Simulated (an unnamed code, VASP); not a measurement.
**CsMg3 in VASP and in the unnamed code**

```
CELL_PARAMETERS angstrom
3.75260 0.00000 0.00000
0.00000 4.90076 0.00000
0.00000 0.00000 8.43452
ATOMIC_POSITIONS crystal
Cs 0.50000 0.00000 0.13759
Mg 0.50000 0.50000 0.74904
Mg 0.00000 0.50000 0.44918
Mg 0.00000 0.00000 0.66419
```

Change from the starting cell: strain = 0.0.

Alike in both runs: task single point; functional PBE; k mesh 5 × 5 × 3; occupations fermi-dirac, width 0.05 eV; no spin polarisation.

|  | VASP | unnamed code |
| --- | --- | --- |
| version | VASP 6.6.1 | unnamed code |
| potentials or method | VASP PAW PBE potentials, release 64 (Cs_sv, Mg) | unnamed-code PAW |
| plane-wave cutoff (eV) | 520 | 420 |
| valence electrons in the cell | 15 | 39 |

The unnamed code gave:

| Property | Result |
| --- | --- |
| gap on the k mesh at the Fermi level (eV) | none |
| pressure (GPa) | -0.1 |
| largest component of the traceless stress (GPa) | 0.98 |
| rms of the force components (eV/Å) | 0.029 |

Question: Estimate VASP's values.

Answer: gap on the k mesh at the Fermi level (eV): none; pressure (GPa): -0.1; largest component of the traceless stress (GPa): 0.97; rms of the force components (eV/Å): 0.029.

Atom by atom the forces differ by 0.003 eV/Å (rms over components). A gap of «none» marks a metal or a gap that the smearing closes. The two sets of potentials don't hold the same shells in valence.

The runs have no spin-orbit coupling, so splittings on Cs are missing.

Cost of the runs:

|  | VASP | unnamed code |
| --- | --- | --- |
| wall time | not given | 3.9 s |
| run on | 1 core | 2 threads |
| processor | Intel Xeon Platinum 8259CL (Skylake/Cascade Lake) | Arm Neoverse V2 |
| launch command | `mpirun -np 1 vasp_std > vasp.out` | `dft run input.yaml --threads 2 --pin off --max-ram 5632MiB --backend cpu --events-out ev --progress --plain --runs-dir out` |

Each time is that of a single run on a host shared with other jobs, which can slow it. A run may also have computed things that aren't shown. The unnamed code was a development build. These times show the scale of the cost.
